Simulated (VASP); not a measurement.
# CdAu (Pmma) in VASP: further runs

CdAu is run at these levels: r2SCAN; tasks: relaxation of the atoms.

All numbers are computed with VASP 6.6.1; they aren't measurements. Logs are shortened: lines on timing, memory, paths and dates and some standing lists are left out, and cuts for length are marked.

## 1. The cell of the first run

It takes space group Pmma (No. 51, orthorhombic). Conventional cell: a = 4.699 Å, b = 3.124 Å, c = 4.814 Å, α = 90.00°, β = 90.00°, γ = 90.00°. Within 3.8 Å of Cd (site symmetry mm2) lie 8 Au at 2.85 to 2.89 Å and 6 Cd at 3.07 to 3.69 Å. Within 3.8 Å of Au (site symmetry mm2) lie 8 Cd at 2.85 to 2.89 Å and 6 Au at 3.04 to 3.73 Å.

## 2. Relaxation of the atoms, r2SCAN

POSCAR reads:

```
CdAu
1.0
    4.6989284400      0.0000000000      0.0000000000
    0.0000000000      3.1244005400      0.0000000000
    0.0000000000      0.0000000000      4.8142732800
Cd Au
2 2
Direct
    0.2500000000      0.0000000000      0.2954254700
    0.7500000000      0.0000000000      0.7045745300
    0.2500000000      0.5000000000      0.8002705800
    0.7500000000      0.5000000000      0.1997294200
```

INCAR.step1 reads:

```
SYSTEM = CdAu
PREC = Accurate
ENCUT = 520
ISMEAR = -1
SIGMA = 0.1
LREAL = .FALSE.
LASPH = .TRUE.
NELM = 60
GGA = PE
ALGO = Normal
EDIFF = 1E-4
LWAVE = .TRUE.
LCHARG = .FALSE.
KPAR = 4
```

INCAR.step2 reads:

```
SYSTEM = CdAu
PREC = Accurate
ENCUT = 520
EDIFF = 1E-7
ISMEAR = -1
SIGMA = 0.1
LREAL = .FALSE.
LASPH = .TRUE.
NELM = 60
ALGO = Normal
ISIF = 2
LWAVE = .FALSE.
LCHARG = .FALSE.
METAGGA = R2SCAN
LMIXTAU = .TRUE.
IBRION = 2
NSW = 50
EDIFFG = -0.01
ISTART = 1
KPAR = 4
```

KPOINTS reads:

```
regular mesh
0
G
  7 11 7
  0 0 0
```

Potentials or basis: VASP PAW PBE potentials, release 64 (Cd, Au).

Launch:

```console
cat potpaw_PBE.64/Cd/POTCAR potpaw_PBE.64/Au/POTCAR > POTCAR
cp INCAR.step1 INCAR
mpirun -np 4 vasp_std > vasp.out
cp INCAR.step2 INCAR
mpirun -np 4 vasp_std > vasp.out
```

OUTCAR:

```text
SYSTEM = CdAu
   PREC = Accurate
   ENCUT = 520
   EDIFF = 1E-7
   ISMEAR = -1
   LREAL = .FALSE.
   LASPH = .TRUE.
   NELM = 60
   ISIF = 2
   METAGGA = R2SCAN
   IBRION = 2
   NSW = 50
   EDIFFG = -0.01
   ISTART = 1

 ion  position               nearest neighbor table
   1  0.250  0.000  0.295-   3 2.85   3 2.85   4 2.86   4 2.86   4 2.86   4 2.86   3 2.89   3 2.89
                             2 3.07   2 3.07   2 3.69   2 3.69
   2  0.750  0.000  0.705-   4 2.85   4 2.85   3 2.86   3 2.86   3 2.86   3 2.86   4 2.89   4 2.89
                             1 3.07   1 3.07   1 3.69   1 3.69
   3  0.250  0.500  0.800-   1 2.85   1 2.85   2 2.86   2 2.86   2 2.86   2 2.86   1 2.89   1 2.89
                             4 3.04   4 3.04
   4  0.750  0.500  0.200-   2 2.85   2 2.85   1 2.86   1 2.86   1 2.86   1 2.86   2 2.89   2 2.89
                             3 3.04   3 3.04

  LATTYP: Found a simple orthorhombic cell.
 ALAT       =     3.1244005400
 B/A-ratio  =     1.5039455985
 C/A-ratio  =     1.5408630290

  Lattice vectors:

 A1 = (   0.0000000000,  -3.1244005400,   0.0000000000)
 A2 = (   4.6989284400,   0.0000000000,   0.0000000000)
 A3 = (   0.0000000000,   0.0000000000,   4.8142732800)

Analysis of symmetry for initial positions (statically):
=====================================================================
 Subroutine PRICEL returns:
 Original cell was already a primitive cell.

 Routine SETGRP: Setting up the symmetry group for a
 simple orthorhombic supercell.

 Subroutine GETGRP returns: Found  8 space group operations
 (whereof  4 operations were pure point group operations)
 out of a pool of  8 trial point group operations.

The static configuration has the point symmetry C_2h.
 The point group associated with its full space group is D_2h.

Analysis of symmetry for dynamics (positions and initial velocities):
=====================================================================
 Subroutine PRICEL returns:
 Original cell was already a primitive cell.

 Routine SETGRP: Setting up the symmetry group for a
 simple orthorhombic supercell.

 Subroutine GETGRP returns: Found  8 space group operations
 (whereof  4 operations were pure point group operations)
 out of a pool of  8 trial point group operations.

The dynamic configuration has the point symmetry C_2h.
 The point group associated with its full space group is D_2h.

 Subroutine INISYM returns: Found  8 space group operations
 (whereof  4 operations are pure point group operations),
 and found     1 'primitive' translations

----------------------------------------------------------------------------------------

                                     Primitive cell

  volume of cell :      70.6800

  direct lattice vectors                    reciprocal lattice vectors
     4.698928440  0.000000000  0.000000000     0.212814477  0.000000000  0.000000000
     0.000000000  3.124400540  0.000000000     0.000000000  0.320061396  0.000000000
     0.000000000  0.000000000  4.814273280     0.000000000  0.000000000  0.207715670

  length of vectors
     4.698928440  3.124400540  4.814273280     0.212814477  0.320061396  0.207715670

  position of ions in fractional coordinates (direct lattice)
     0.250000000  0.000000000  0.295425470
     0.750000000  0.000000000  0.704574530
     0.250000000  0.500000000  0.800270580
     0.750000000  0.500000000  0.199729420

  ion indices of the primitive-cell ions
   primitive index   ion index
                 1           1
                 2           2
                 3           3
                 4           4

----------------------------------------------------------------------------------------

 KPOINTS: regular mesh

Automatic generation of k-mesh.
 Grid dimensions read from file:
 generate k-points for:    7   11    7

 Generating k-lattice:

  Cartesian coordinates                     Fractional coordinates (reciprocal lattice)
     0.030402068  0.000000000  0.000000000     0.142857143  0.000000000  0.000000000
     0.000000000  0.029096491  0.000000000     0.000000000  0.090909091  0.000000000
     0.000000000  0.000000000  0.029673667     0.000000000  0.000000000  0.142857143

  Length of vectors
     0.030402068  0.029096491  0.029673667

  Shift w.r.t. Gamma in fractional coordinates (k-lattice)
     0.000000000  0.000000000  0.000000000

 Subroutine IBZKPT returns following result:
 ===========================================

 Found     96 irreducible k-points:

 Following reciprocal coordinates:
            Coordinates               Weight
  0.000000  0.000000  0.000000      1.000000
  0.142857  0.000000  0.000000      2.000000
  0.285714  0.000000  0.000000      2.000000
  0.428571  0.000000  0.000000      2.000000
  0.000000  0.090909  0.000000      2.000000
  0.142857  0.090909  0.000000      4.000000
[... 16 lines left out ...]
  0.285714  0.454545  0.000000      4.000000
  0.428571  0.454545  0.000000      4.000000
 [... further k-points ...]
   k-points           NKPTS =     96   k-points in BZ     NKDIM =     96   number of bands    NBANDS=     27
   number of dos      NEDOS =    301   number of ions     NIONS =      4
   total plane-waves  NPLWV =  31104
   dimension x,y,z NGX =    36 NGY =   24 NGZ =   36
   dimension x,y,z NGXF=    72 NGYF=   48 NGZF=   72
   ions per type =               2   2
   NGX,Y,Z   is equivalent  to a cutoff of  12.74, 12.77, 12.43 a.u.
   NGXF,Y,Z  is equivalent  to a cutoff of  25.47, 25.54, 24.86 a.u.
 SYSTEM =  CdAu
   PREC   = accura    normal or accurate (medium, high low for compatibility)
   ISTART =      1    job   : 0-new  1-cont  2-samecut
   ICHARG =      0    charge: 1-file 2-atom 10-const
   ISPIN  =      1    spin polarized calculation?
   LNONCOLLINEAR =      F non collinear calculations
   LSORBIT =      F    spin-orbit coupling
   LASPH  =      T    aspherical Exc in radial PAW
   ENCUT  =  520.0 eV  38.22 Ry    6.18 a.u.   8.74  5.81  8.95*2*pi/ulx,y,z
   NELM   =     60;   NELMIN=  2; NELMDL=  0     # of ELM steps
   EDIFF  = 0.1E-06   stopping-criterion for ELM
   LREAL  =      F    real-space projection
   EDIFFG = -.1E-01   stopping-criterion for IOM
   NSW    =     50    number of steps for IOM
   IBRION =      2    ionic relax: 0-MD 1-quasi-New 2-CG
   NFREE  =      1    steps in history (QN), initial steepest desc. (CG)
   ISIF   =      2    stress and relaxation
   ISYM   =      2    0-nonsym 1-usesym 2-fastsym
   POTIM  = 0.5000    time-step for ionic-motion
   TEBEG  =    0.0;   TEEND  =   0.0 temperature during run
   PSTRESS=    0.0 pullay stress
   NELECT =      46.0000    total number of electrons
   NUPDOWN=      -1.0000    fix difference up-down
   EMIN   =  10.00;   EMAX   =-10.00  energy-range for DOS
   EFERMI =   0.00;   METHOD = LEGACY
   ISMEAR =    -1;   SIGMA  =   0.10  broadening in eV -4-tet -1-fermi 0-gaus
   EFERMI_NEDOS =   21; number of points for ismear=-14 and -15
   IALGO  =     38    algorithm
   IMIX   =      4    mixing-type and parameters
     AMIX     =   0.40;   BMIX     =  1.00
     AMIX_MAG =   1.60;   BMIX_MAG =  1.00
  volume/ion in A,a.u.               =      17.67       119.24
  Fermi-wavevector in a.u.,A,eV,Ry     =   1.418716  2.680984 27.385181  2.012754
  Thomas-Fermi vector in A             =   2.539812
   LORBIT       =      0    0 simple, 1 ext, 2 COOP (PROOUT), +10 PAW based schemes
   METAGGA = R2SCAN    functional components
   LHFCALC =     F    Hartree Fock is set to
   AEXX    =    0.0000 exact exchange contribution
   IVDW    =     0    specifies the selected vdW correction
   LEPSILON=     F    determine dielectric tensor
   LRPA    =     F    only Hartree local field effects (RPA)
 conjugate gradient relaxation of ions
 non-spin polarized calculation
  energy-cutoff  :      520.00
  volume of cell :       70.68
 maximum number of plane-waves:      1920
 NGX is ok and might be reduce to    36
   NGX = 17   NGY = 11   NGZ = 17

--------------------------------------- Ionic step        1  -------------------------------------------

 number of electron      46.0000010 magnetization

 Free energy of the ion-electron system (eV)
  ---------------------------------------------------
  ext. energy  EPLUGINS =         0.00000000
  ---------------------------------------------------
  free energy    TOTEN  =      -142.08330643 eV

  energy without entropy =     -142.04290065  energy(sigma->0) =     -142.06310354

------------------------ aborting loop because EDIFF is reached ----------------------------------------

  FORCE on cell =-STRESS in cart. coord.  units (eV):
  Direction    XX          YY          ZZ          XY          YZ          ZX
  --------------------------------------------------------------------------------------
  -------------------------------------------------------------------------------------
  Total        3.9702226      3.6019314      4.0372561      0.0000000      0.0000000      0.0000000
  in kB       89.9972338     81.6487881     91.5167531      0.0000000      0.0000000      0.0000000
  external PRESSURE =      87.7209250 kB  Pullay stress =       0.0000000 kB
[... 213 lines left out ...]
  energy  without entropy=     -142.0437750611  energy(sigma->0) =     -142.06395148

--------------------------------------- Ionic step        7  -------------------------------------------

 number of electron      46.0000010 magnetization

 Free energy of the ion-electron system (eV)
  ---------------------------------------------------
  ext. energy  EPLUGINS =         0.00000000
  ---------------------------------------------------
  free energy    TOTEN  =      -142.08442960 eV

  energy without entropy =     -142.04411650  energy(sigma->0) =     -142.06427305

 E-fermi :   6.7214     XC(G=0): -13.2170

 val. band max:        6.6912533564   @ k =   0.0000   0.3636   0.2857
 cond. band min:       6.7217787739   @ k =   0.0000   0.1818   0.1429
 fundamental gap:      0.0305254175
 Fermi energy:         6.7214329097

 k-point     1 :       0.0000    0.0000    0.0000
  band No.  band energies     occupation
      1      -3.6729      2.00000
      2      -3.5914      2.00000
      3      -3.5007      2.00000
      4      -3.3900      2.00000
      5      -3.2191      2.00000
      6      -2.8266      2.00000
[... 709 lines left out ...]
     26      11.9719      0.00000
     27      12.2756      0.00000

 [... further k-points ...]
[... 5 lines left out ...]
  --------------------------------------------------------------------------------------
  -------------------------------------------------------------------------------------
  Total        3.9210420      3.5269358      4.1060685      0.0000000      0.0000000     -0.0000000
  in kB       88.8824060     79.9487830     93.0765984      0.0000000      0.0000000     -0.0000000
  external PRESSURE =      87.3025958 kB  Pullay stress =       0.0000000 kB
[... 19 lines left out ...]
  FREE ENERGIE OF THE ION-ELECTRON SYSTEM (eV)
  ---------------------------------------------------
  free  energy   TOTEN  =      -142.0844295996 eV

  energy  without entropy=     -142.0441165046  energy(sigma->0) =     -142.06427305

 reached required accuracy - stopping structural energy minimisation
```

Run time: 3.6 min. Hardware: 4 MPI ranks of Intel Xeon 6975P-C (Granite Rapids), shared host; peak memory 0.3 GiB.

What came out:

```yaml
Free_energy: -142.0844 eV
Energy_gained_by_relaxing: 0.3 meV/atom
Ionic_steps: 7
Pressure_after_relaxing: 8.7 GPa
Largest_force_after_relaxing: 0.006 eV/Å
Band_gap_on_the_k_mesh: zero (bands 23 and 24 overlap by 5.23 eV)
```

Forces on the atoms (eV/Å):
```
Cd   0.000  0.000  0.002
Cd   0.000  0.000 -0.002
Au   0.000  0.000  0.006
Au   0.000  0.000 -0.006
```

Stress tensor (GPa, compression positive):
```
8.89 0.00 0.00
0.00 7.99 0.00
0.00 0.00 9.31
```

The path:
| step | energy change (eV) | largest force (eV/Å) | pressure (GPa) |
| --- | --- | --- | --- |
| 1 | 0.0000 | 0.0689 | 8.77 |
| 2 | -0.0004 | 0.0338 | 8.76 |
| 3 | -0.0004 | 0.0265 | 8.75 |
| 4 | -0.0004 | 0.0302 | 8.75 |
| 5 | -0.0005 | 0.0277 | 8.75 |
| 6 | -0.0008 | 0.0206 | 8.74 |
| 7 | -0.0011 | 0.0057 | 8.73 |

Final structure:
```xyz
4
Lattice="4.6989 0.0000 0.0000 0.0000 3.1244 0.0000 0.0000 0.0000 4.8143" Properties=species:S:1:pos:R:3 pbc="T T T"
Cd    1.1747    0.0000    1.4407
Cd    3.5242    0.0000    3.3736
Au    1.1747    1.5622    3.8653
Au    3.5242    1.5622    0.9490
```

Levels at points of the mesh, in eV from the Fermi level:
```
           k point  band 20  band 21  band 22  band 23  band 24  band 25  band 26  band 27
(0.00, 0.00, 0.00)    -3.86    -3.84    -1.93    -1.66    -0.15     2.24     5.04     5.34
```

Caveat: the PAW data sets were made with another functional, which shifts forces and pressure a little; spin-orbit coupling is left out, which moves the levels of the heavy elements.

## 3. Relaxation of the atoms, r2SCAN

This run uses another cell than the first one, of 18.05 Å³/atom.

POSCAR reads:

```
CdAu
1.0
    4.7320205700      0.0000000000      0.0000000000
    0.0000000000      3.1464040800      0.0000000000
    0.0000000000      0.0000000000      4.8481777300
Cd Au
2 2
Direct
    0.2500000000      0.0000000000      0.2954254700
    0.7500000000      0.0000000000      0.7045745300
    0.2500000000      0.5000000000      0.8002705800
    0.7500000000      0.5000000000      0.1997294200
```

INCAR.step1 reads:

```
PREC     = Accurate       # precision mode
ENCUT    = 520            # plane-wave cutoff, eV
ISMEAR   = -1             # smearing method
SIGMA    = 0.1            # smearing width, eV
LREAL    = False          # projectors in reciprocal space
LASPH    = True           # aspherical terms in the spheres
NELM     = 80             # most SCF steps
GGA      = PE             # functional
ALGO     = Normal         # electronic algorithm
EDIFF    = 1E-4           # SCF threshold, eV
LWAVE    = True           # write WAVECAR
LCHARG   = False          # write CHGCAR
KPAR     = 4
```

INCAR.step2 reads:

```
PREC     = Accurate       # precision mode
ENCUT    = 520            # plane-wave cutoff, eV
EDIFF    = 1E-7           # SCF threshold, eV
ISMEAR   = -1             # smearing method
SIGMA    = 0.1            # smearing width, eV
LREAL    = False          # projectors in reciprocal space
LASPH    = True           # aspherical terms in the spheres
NELM     = 80             # most SCF steps
ALGO     = Normal         # electronic algorithm
ISIF     = 2              # what is computed and relaxed
LWAVE    = False          # write WAVECAR
LCHARG   = False          # write CHGCAR
METAGGA  = R2SCAN         # meta-GGA
LMIXTAU  = True         
IBRION   = 2              # ionic algorithm
NSW      = 50             # ionic steps
EDIFFG   = -0.01          # ionic threshold
ISTART   = 1            
KPAR     = 4
```

KPOINTS reads:

```
Automatic mesh
0
Gamma
  7 11 7
```

Potentials or basis: VASP PAW PBE potentials, release 64 (Cd, Au).

Launch:

```console
cat potpaw_PBE.64/Cd/POTCAR potpaw_PBE.64/Au/POTCAR > POTCAR
cp INCAR.step1 INCAR
mpirun -np 4 vasp_std > vasp.out
cp INCAR.step2 INCAR
mpirun -np 4 vasp_std > vasp.out
```

It took 4.1 min on 4 MPI ranks of Intel Xeon 6975P-C (Granite Rapids), shared host; peak memory 0.3 GiB.

Results (log left out):

- Free energy: -142.1522 eV
- Energy gained by relaxing: 0.2 meV/atom
- Ionic steps: 7
- Pressure after relaxing: 5.7 GPa
- Band gap on the k mesh: zero (bands 23 and 24 overlap by 5.13 eV)

Forces on the atoms (eV/Å):
```
Cd   0.000  0.000  0.000
Cd   0.000  0.000  0.000
Au   0.000  0.000  0.003
Au   0.000  0.000 -0.003
```

Stress tensor (GPa, compression positive):
```
5.75 0.00 0.00
0.00 5.13 0.00
0.00 0.00 6.17
```

Step by step:
| step | energy change (eV) | largest force (eV/Å) | pressure (GPa) |
| --- | --- | --- | --- |
| 1 | 0.0000 | 0.0478 | 5.71 |
| 2 | -0.0002 | 0.0274 | 5.71 |
| 3 | -0.0002 | 0.0236 | 5.70 |
| 4 | -0.0002 | 0.0268 | 5.70 |
| 5 | -0.0003 | 0.0242 | 5.70 |
| 6 | -0.0005 | 0.0172 | 5.69 |
| 7 | -0.0007 | 0.0025 | 5.68 |

Final structure:
```
Cd Au
1.0
     4.73202    0.00000    0.00000
     0.00000    3.14640    0.00000
     0.00000    0.00000    4.84818
Cd Au
2 2
Direct
  0.25000 0.00000 0.29893
  0.75000 0.00000 0.70107
  0.25000 0.50000 0.80299
  0.75000 0.50000 0.19701
```

Levels at points of the mesh, in eV from the Fermi level:
```tsv
k point	band 20	band 21	band 22	band 23	band 24	band 25	band 26	band 27
(0.00, 0.00, 0.00)	-3.81	-3.80	-1.83	-1.60	-0.20	2.14	4.99	5.30
```

Caveat: the PAW data sets were made with another functional, which shifts forces and pressure a little; spin-orbit coupling is left out, which moves the levels of the heavy elements.

[end of part 1 of 2]

The gap in the log of VASP goes by the Fermi energy; the results here count the filled bands.